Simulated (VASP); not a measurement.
# CuRh2S4 (Cuprorhodsite): pressure against volume scale, fitted and tested on a withheld row

System: CuRh2S4 (Cuprorhodsite), 2 Cu, 4 Rh and 8 S in the cell, space group Fd-3m. From the study “CuRh2S4 (Cuprorhodsite) with PBEsol: from relaxation to properties”.

Method: PBEsol, no spin polarisation; plane waves and PAW (Cu, Rh_pv, S) (VASP 6.6.1). Settings shared by all rows: PAW datasets (Cu, Rh_pv, S), PAW release PBE 64, 4×4×4 k-mesh, ENCUT 400 eV, ISMEAR 0, SIGMA 0.05 eV. Spin-orbit coupling is left out; it would split some degenerate bands. The k-sampling is coarse for a metal, so the Fermi level, pressures and the shape of the cell carry errors. Magnetism was not tested. No search among competing phases was made, and a listed structure need not be the one stable at ambient conditions. All values are for a static lattice at zero temperature.

Computed values, one withheld:

```
volume scale  pressure (GPa)
        0.94           10.57
        0.96            6.66
        0.98            3.13
           1            0.04
        1.02               ?
        1.04           -5.23
        1.06           -7.48
```

Choose a law, fit it, and give the withheld pressure (volume scale = 1.02).

**Law.** The bulk modulus is B = −dP/d ln V, and it changes with volume, so the pressure is fitted as a parabola in u = ln(V/1). In symbols, P = c0 + c1 u + c2 u², with pressure in GPa.

**Fit.** Least squares on 6 rows gives c0 = 0.022098, c1 = -148.602 and c2 = 348.94.

```
volume scale          u  computed     fit  computed − fit
        0.94  -0.061875     10.57  10.553           0.017
        0.96  -0.040822      6.66   6.670          -0.010
        0.98  -0.020203      3.13   3.167          -0.037
           1          0      0.04   0.022           0.018
        1.04   0.039221     -5.23  -5.269           0.039
        1.06   0.058269     -7.48  -7.452          -0.028
```

At V = 1, where u = 0, the slope gives B = −dP/d ln V = 149 GPa. The fit crosses zero pressure at u = 1.5e-4, V = 1.

**Prediction.** At volume scale = 1.02, u = 0.019803, so the law predicts -2.784 GPa. The computed value is -2.78 GPa, within one unit of its last digit of the prediction. The row lies between fitted rows, so this is an interpolation. The miss is of the size of the rounding of the printed values.

Measured cost of this study's runs, whether or not they are used above (VASP, SCF, PBEsol, CuRh2S4, 14 atoms, k-mesh 4×4×4, cutoff 400 eV): 7 runs, 26 to 33 s each, on 8 MPI ranks of Intel Xeon 6975P-C (Granite Rapids), shared host.

[Lines on the potential files, build, host, timing and source positions are cut from VASP's logs without a mark.]

[Logs are printed without paths, hosts, clocks, repeated set-up lines and the standing remarks that a program may print on its own settings, such as how far it seeks lower states.]

[Hosts, paths, dates, database ids (printed as entryN), source tags and the programs' standing remarks are cut or masked in the printed files.]

[A measured line is paired with the nearest computed mode of its activity, which favours agreement.]

[In band tables of VASP the shares of atoms and orbitals are scaled to a sum of 1 inside the atoms' spheres.]
